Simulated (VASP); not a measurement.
# PrZn (Cmmm) in VASP: electric field gradients with PBEsol

Aim: the electric field gradients of PrZn with PBEsol.

Program: VASP 6.6.1. These are calculated values, not measurements. Logs are shortened: lines on timing, memory, paths and dates and some standing lists are left out, and cuts for length are marked.

## (1) The cell of the first run

The structure is orthorhombic, space group Cmmm (No. 65). Conventional cell: a = 5.211 Å, b = 5.263 Å, c = 3.703 Å, α = 90.00°, β = 90.00°, γ = 90.00°. Pr (site symmetry mmm) has 8 Zn at 3.20 to 3.22 Å and 6 Pr at 3.70 Å within 4.2 Å. Within 4.2 Å of Zn (site symmetry mmm) lie 8 Pr at 3.20 to 3.22 Å and 6 Zn at 3.70 Å.

## (2) Electric field gradients, PBEsol, collinear spin, ferromagnetic start (xy shear strain of -1 %)

The input, INCAR:

```
SYSTEM = PrZn
ALGO = Normal
EDIFF = 1E-8
ENCUT = 520
GGA = PS
ISIF = 2
ISMEAR = -1
ISPIN = 2
LASPH = .TRUE.
LCHARG = .FALSE.
LEFG = .TRUE.
LMAXMIX = 6
LORBIT = 11
LREAL = .FALSE.
LWAVE = .FALSE.
MAGMOM = 2 0
NBANDS = 24
NELM = 150
PREC = Accurate
SIGMA = 0.05
```

The input, KPOINTS:

```
k-points
0
G
  11 11 11
  0 0 0
```

The input, POSCAR:

```
PrZn
1.0
    3.7028985700     -0.0185144928      0.0000000000
   -0.0185144928      3.7028985700      0.0000000000
    0.0000000000      0.0000000000      3.7028985700
Pr Zn
1 1
Direct
    0.0000000000      0.0000000000      0.0000000000
    0.5000000000      0.5000000000      0.5000000000
```

Potentials or basis: VASP PAW PBE potentials, release 64 (Pr, Zn).

Started as:

```
> cat potpaw_PBE.64/Pr/POTCAR potpaw_PBE.64/Zn/POTCAR > POTCAR
> mpirun -np 1 vasp_std > vasp.out
```

OUTCAR:

```text
SYSTEM = PrZn
   EDIFF = 1E-8
   ENCUT = 520
   GGA = PS
   ISIF = 2
   ISMEAR = -1
   ISPIN = 2
   LASPH = .TRUE.
   LORBIT = 11
   LREAL = .FALSE.
   NELM = 150
   PREC = Accurate

 ion  position               nearest neighbor table
   1  0.000  0.000  0.000-   2 3.20   2 3.20   2 3.20   2 3.20   2 3.22   2 3.22   2 3.22   2 3.22

   2  0.500  0.500  0.500-   1 3.20   1 3.20   1 3.20   1 3.20   1 3.22   1 3.22   1 3.22   1 3.22

  LATTYP: Found a base centered orthorhombic cell.
 ALAT       =     5.2105059310
 B/A-ratio  =     1.0100502512
 C/A-ratio  =     0.7106600816

  Lattice vectors:

 A1 = (   3.7028985700,  -0.0185144928,   0.0000000000)
 A2 = (  -0.0185144928,   3.7028985700,   0.0000000000)
 A3 = (   0.0000000000,   0.0000000000,   3.7028985700)

Analysis of symmetry for initial positions (statically):
=====================================================================
 Subroutine PRICEL returns:
 Original cell was already a primitive cell.

 Routine SETGRP: Setting up the symmetry group for a
 base centered orthorhombic supercell.

 Subroutine GETGRP returns: Found  8 space group operations
 (whereof  8 operations were pure point group operations)
 out of a pool of  8 trial point group operations.

The static configuration has the point symmetry D_2h.

Analysis of symmetry for dynamics (positions and initial velocities):
=====================================================================
 Subroutine PRICEL returns:
 Original cell was already a primitive cell.

 Routine SETGRP: Setting up the symmetry group for a
 base centered orthorhombic supercell.

 Subroutine GETGRP returns: Found  8 space group operations
 (whereof  8 operations were pure point group operations)
 out of a pool of  8 trial point group operations.

The dynamic configuration has the point symmetry D_2h.

Analysis of structural, dynamic, and magnetic symmetry:
=====================================================================
 Subroutine PRICEL returns:
 Original cell was already a primitive cell.

 Routine SETGRP: Setting up the symmetry group for a
 base centered orthorhombic supercell.

 Subroutine GETGRP returns: Found  8 space group operations
 (whereof  8 operations were pure point group operations)
 out of a pool of  8 trial point group operations.

The overall configuration has the point symmetry D_2h.

 Subroutine INISYM returns: Found  8 space group operations
 (whereof  8 operations are pure point group operations),
 and found     1 'primitive' translations

----------------------------------------------------------------------------------------

                                     Primitive cell

  volume of cell :      50.7709

  direct lattice vectors                    reciprocal lattice vectors
     3.702898570 -0.018514493  0.000000000     0.270065459  0.001350327  0.000000000
    -0.018514493  3.702898570  0.000000000     0.001350327  0.270065459  0.000000000
     0.000000000  0.000000000  3.702898570     0.000000000  0.000000000  0.270058707

  length of vectors
     3.702944856  3.702944856  3.702898570     0.270068834  0.270068834  0.270058707

  position of ions in fractional coordinates (direct lattice)
     0.000000000  0.000000000  0.000000000
     0.500000000  0.500000000  0.500000000

  ion indices of the primitive-cell ions
   primitive index   ion index
                 1           1
                 2           2

----------------------------------------------------------------------------------------

 KPOINTS: k-points

Automatic generation of k-mesh.
 Grid dimensions read from file:
 generate k-points for:   11   11   11

 Generating k-lattice:

[... 61 lines left out ...]
   EDIFF  = 0.1E-07   stopping-criterion for ELM
   LREAL  =      F    real-space projection
   EDIFFG = 0.1E-06   stopping-criterion for IOM
   NSW    =      0    number of steps for IOM
   IBRION =     -1    ionic relax: 0-MD 1-quasi-New 2-CG
   NFREE  =      0    steps in history (QN), initial steepest desc. (CG)
   ISIF   =      2    stress and relaxation
   ISYM   =      2    0-nonsym 1-usesym 2-fastsym
   POTIM  = 0.5000    time-step for ionic-motion
   TEBEG  =    0.0;   TEEND  =   0.0 temperature during run
   PSTRESS=    0.0 pullay stress
   NELECT =      25.0000    total number of electrons
   NUPDOWN=      -1.0000    fix difference up-down
   EMIN   =  10.00;   EMAX   =-10.00  energy-range for DOS
   EFERMI =   0.00;   METHOD = LEGACY
   ISMEAR =    -1;   SIGMA  =   0.05  broadening in eV -4-tet -1-fermi 0-gaus
   EFERMI_NEDOS =   21; number of points for ismear=-14 and -15
   IALGO  =     38    algorithm
   IMIX   =      4    mixing-type and parameters
     AMIX     =   0.40;   BMIX     =  1.00
     AMIX_MAG =   1.60;   BMIX_MAG =  1.00
  volume/ion in A,a.u.               =      25.39       171.31
  Fermi-wavevector in a.u.,A,eV,Ry     =   1.292756  2.442955 22.738310  1.671219
  Thomas-Fermi vector in A             =   2.424444
   LORBIT       =     11    0 simple, 1 ext, 2 COOP (PROOUT), +10 PAW based schemes
   GGA     = PS    functional components
   LHFCALC =     F    Hartree Fock is set to
   AEXX    =    0.0000 exact exchange contribution
   IVDW    =     0    specifies the selected vdW correction
   LEPSILON=     F    determine dielectric tensor
   LRPA    =     F    only Hartree local field effects (RPA)
 spin polarized calculation
  energy-cutoff  :      520.00
  volume of cell :       50.77
 maximum number of plane-waves:      1384
   NGX = 13   NGY = 13   NGZ = 13

 number of electron      25.0000031 magnetization       2.6754854

 Free energy of the ion-electron system (eV)
  ---------------------------------------------------
  ext. energy  EPLUGINS =         0.00000000
  ---------------------------------------------------
  free energy    TOTEN  =        -7.97173727 eV

  energy without entropy =       -7.85515198  energy(sigma->0) =       -7.91344463

 E-fermi :   4.6176     XC(G=0): -10.4891

 val. band max:        4.6174681952   @ k =  -0.2727   0.2727   0.2727
 cond. band min:       4.6176406227   @ k =   0.3636   0.1818   0.4545
 fundamental gap:      0.0001724275
 Fermi energy:         4.6175972504

 spin component 1

 k-point     1 :       0.0000    0.0000    0.0000
  band No.  band energies     occupation
      1     -31.3909      1.00000
      2     -13.1217      1.00000
      3     -13.1163      1.00000
      4     -13.1108      1.00000
      5      -2.3240      1.00000
      6      -2.3238      1.00000
[... 637 lines left out ...]
     23       9.7040      0.00000
     24      10.6473      0.00000

 [... further k-points ...]

 spin component 2

 k-point     1 :       0.0000    0.0000    0.0000
  band No.  band energies     occupation
      1     -30.3101      1.00000
      2     -12.2550      1.00000
      3     -12.2474      1.00000
      4     -12.2399      1.00000
      5      -2.2894      1.00000
      6      -2.2892      1.00000
[... 637 lines left out ...]
     23      10.1928      0.00000
     24      11.1497      0.00000

 [... further k-points ...]

------------------------ aborting loop because EDIFF is reached ----------------------------------------

  FORCE on cell =-STRESS in cart. coord.  units (eV):
  Direction    XX          YY          ZZ          XY          YZ          ZX
  --------------------------------------------------------------------------------------
  -------------------------------------------------------------------------------------
  Total       -1.2879853     -1.2879853     -1.2890524      0.1036954      0.0000000      0.0000000
  in kB      -40.6449794    -40.6449794    -40.6786525      3.2723176      0.0000000      0.0000000
  external PRESSURE =     -40.6562037 kB  Pullay stress =       0.0000000 kB

 VOLUME and BASIS-vectors are now :
 -----------------------------------------------------------------------------
  energy-cutoff  :      520.00
  volume of cell :       50.77
      direct lattice vectors                 reciprocal lattice vectors
     3.702898570 -0.018514493  0.000000000     0.270065459  0.001350327  0.000000000
    -0.018514493  3.702898570  0.000000000     0.001350327  0.270065459  0.000000000
     0.000000000  0.000000000  3.702898570     0.000000000  0.000000000  0.270058707

 POSITION                                       TOTAL-FORCE (eV/Angst)
 -----------------------------------------------------------------------------------
      0.00000      0.00000      0.00000        -0.000000      0.000000      0.000000
      1.84219      1.84219      1.85145         0.000000      0.000000      0.000000
 -----------------------------------------------------------------------------------
    total drift:                                0.000000      0.000000      0.000000

  FREE ENERGIE OF THE ION-ELECTRON SYSTEM (eV)
  ---------------------------------------------------
  free  energy   TOTEN  =        -7.9717372749 eV

  energy  without entropy=       -7.8551519804  energy(sigma->0) =       -7.91344463

 Electric field gradients (V/A^2)
---------------------------------------------------------------------
 ion       V_xx      V_yy      V_zz      V_xy      V_xz      V_yz
---------------------------------------------------------------------
   1      -0.031    -0.031     0.062    -1.322     0.000    -0.000
   2      -0.006    -0.006     0.012     0.862    -0.000    -0.000
---------------------------------------------------------------------

 Electric field gradients after diagonalization (V/A^2)
 (convention: |V_zz| > |V_xx| > |V_yy|)
----------------------------------------------------------------------
 ion       V_xx      V_yy      V_zz     asymmetry (V_yy - V_xx)/ V_zz
----------------------------------------------------------------------
   1       1.291     0.062    -1.353       0.909
   2       0.856     0.012    -0.868       0.973
----------------------------------------------------------------------

           NMR quadrupolar parameters

 Cq : quadrupolar parameter    Cq=e*Q*V_zz/h
 eta: asymmetry parameters     (V_yy - V_xx)/ V_zz
 Q  : nuclear electric quadrupole moment in mb (millibarn)
----------------------------------------------------------------------
 ion       Cq(MHz)       eta       Q (mb)
----------------------------------------------------------------------
   1      -0.003       0.909       1.000
   2      -0.002       0.973       1.000
----------------------------------------------------------------------

 total charge

# of ion       s       p       d       f       tot
--------------------------------------------------
    1        1.971   5.298   0.528   2.156   9.953
    2        0.700   0.361   9.691   0.000  10.752
--------------------------------------------------
tot          2.671   5.659  10.220   2.156  20.705

 magnetization (x)

# of ion       s       p       d       f       tot
--------------------------------------------------
    1       -0.010  -0.026   0.133   2.063   2.159
    2       -0.010   0.032   0.009   0.000   0.031
--------------------------------------------------
tot         -0.020   0.005   0.142   2.063   2.191
```

It took 9 min on 1 thread of Intel Xeon 6975P-C (Granite Rapids), shared host; peak memory 0.52 GiB.

Results:

- Free energy: -7.9717 eV
- Pressure: -4.1 GPa
- Net moment: 2.68 μB per cell
- Site moments: Pr +2.16; Zn +0.03 μB
- Largest electric field gradient by atom: Pr -1.4; Zn -0.9 V/Å²
- Valence electrons inside the program's atomic spheres: Pr 9.95; Zn 10.75

Stress tensor (GPa, compression positive):
```
-4.06  0.33  0.00
 0.33 -4.06  0.00
 0.00  0.00 -4.07
```

Levels at points of the mesh, in eV from the Fermi level:
Spin up:
```
           k point  band 11  band 12  band 13  band 14  band 15  band 16  band 17  band 18
(0.00, 0.00, 0.00)    -0.39    -0.39     0.00     0.01     0.01     0.03     0.33     0.34
```
Spin down:
| k point | band 9 | band 10 | band 11 | band 12 | band 13 | band 14 |
| --- | --- | --- | --- | --- | --- | --- |
| (0.00, 0.00, 0.00) | -6.76 | -6.02 | 0.23 | 0.23 | 1.44 | 1.44 |

Electric field gradients, principal values (V/Å²):
```csv
atom,least,middle,greatest (by size)
1 Pr,0.062,1.291,-1.353
2 Zn,0.012,0.856,-0.868
```

Caveat: the cell differs from its parent crystal (xy shear strain of -1 %); the magnetic or orbital state may not be the lowest; the cell stands under tension; without QUAD_EFG the Cq values of the log hold for a quadrupole moment of 1 mb, not for the nuclei; the PAW data sets were made with another functional, which shifts forces and pressure a little; spin-orbit coupling is left out, which moves the levels of the heavy elements; semilocal functionals describe open f shells poorly, which spoils levels, moments and volumes. The state reached can hang on the start; a lower one may exist.
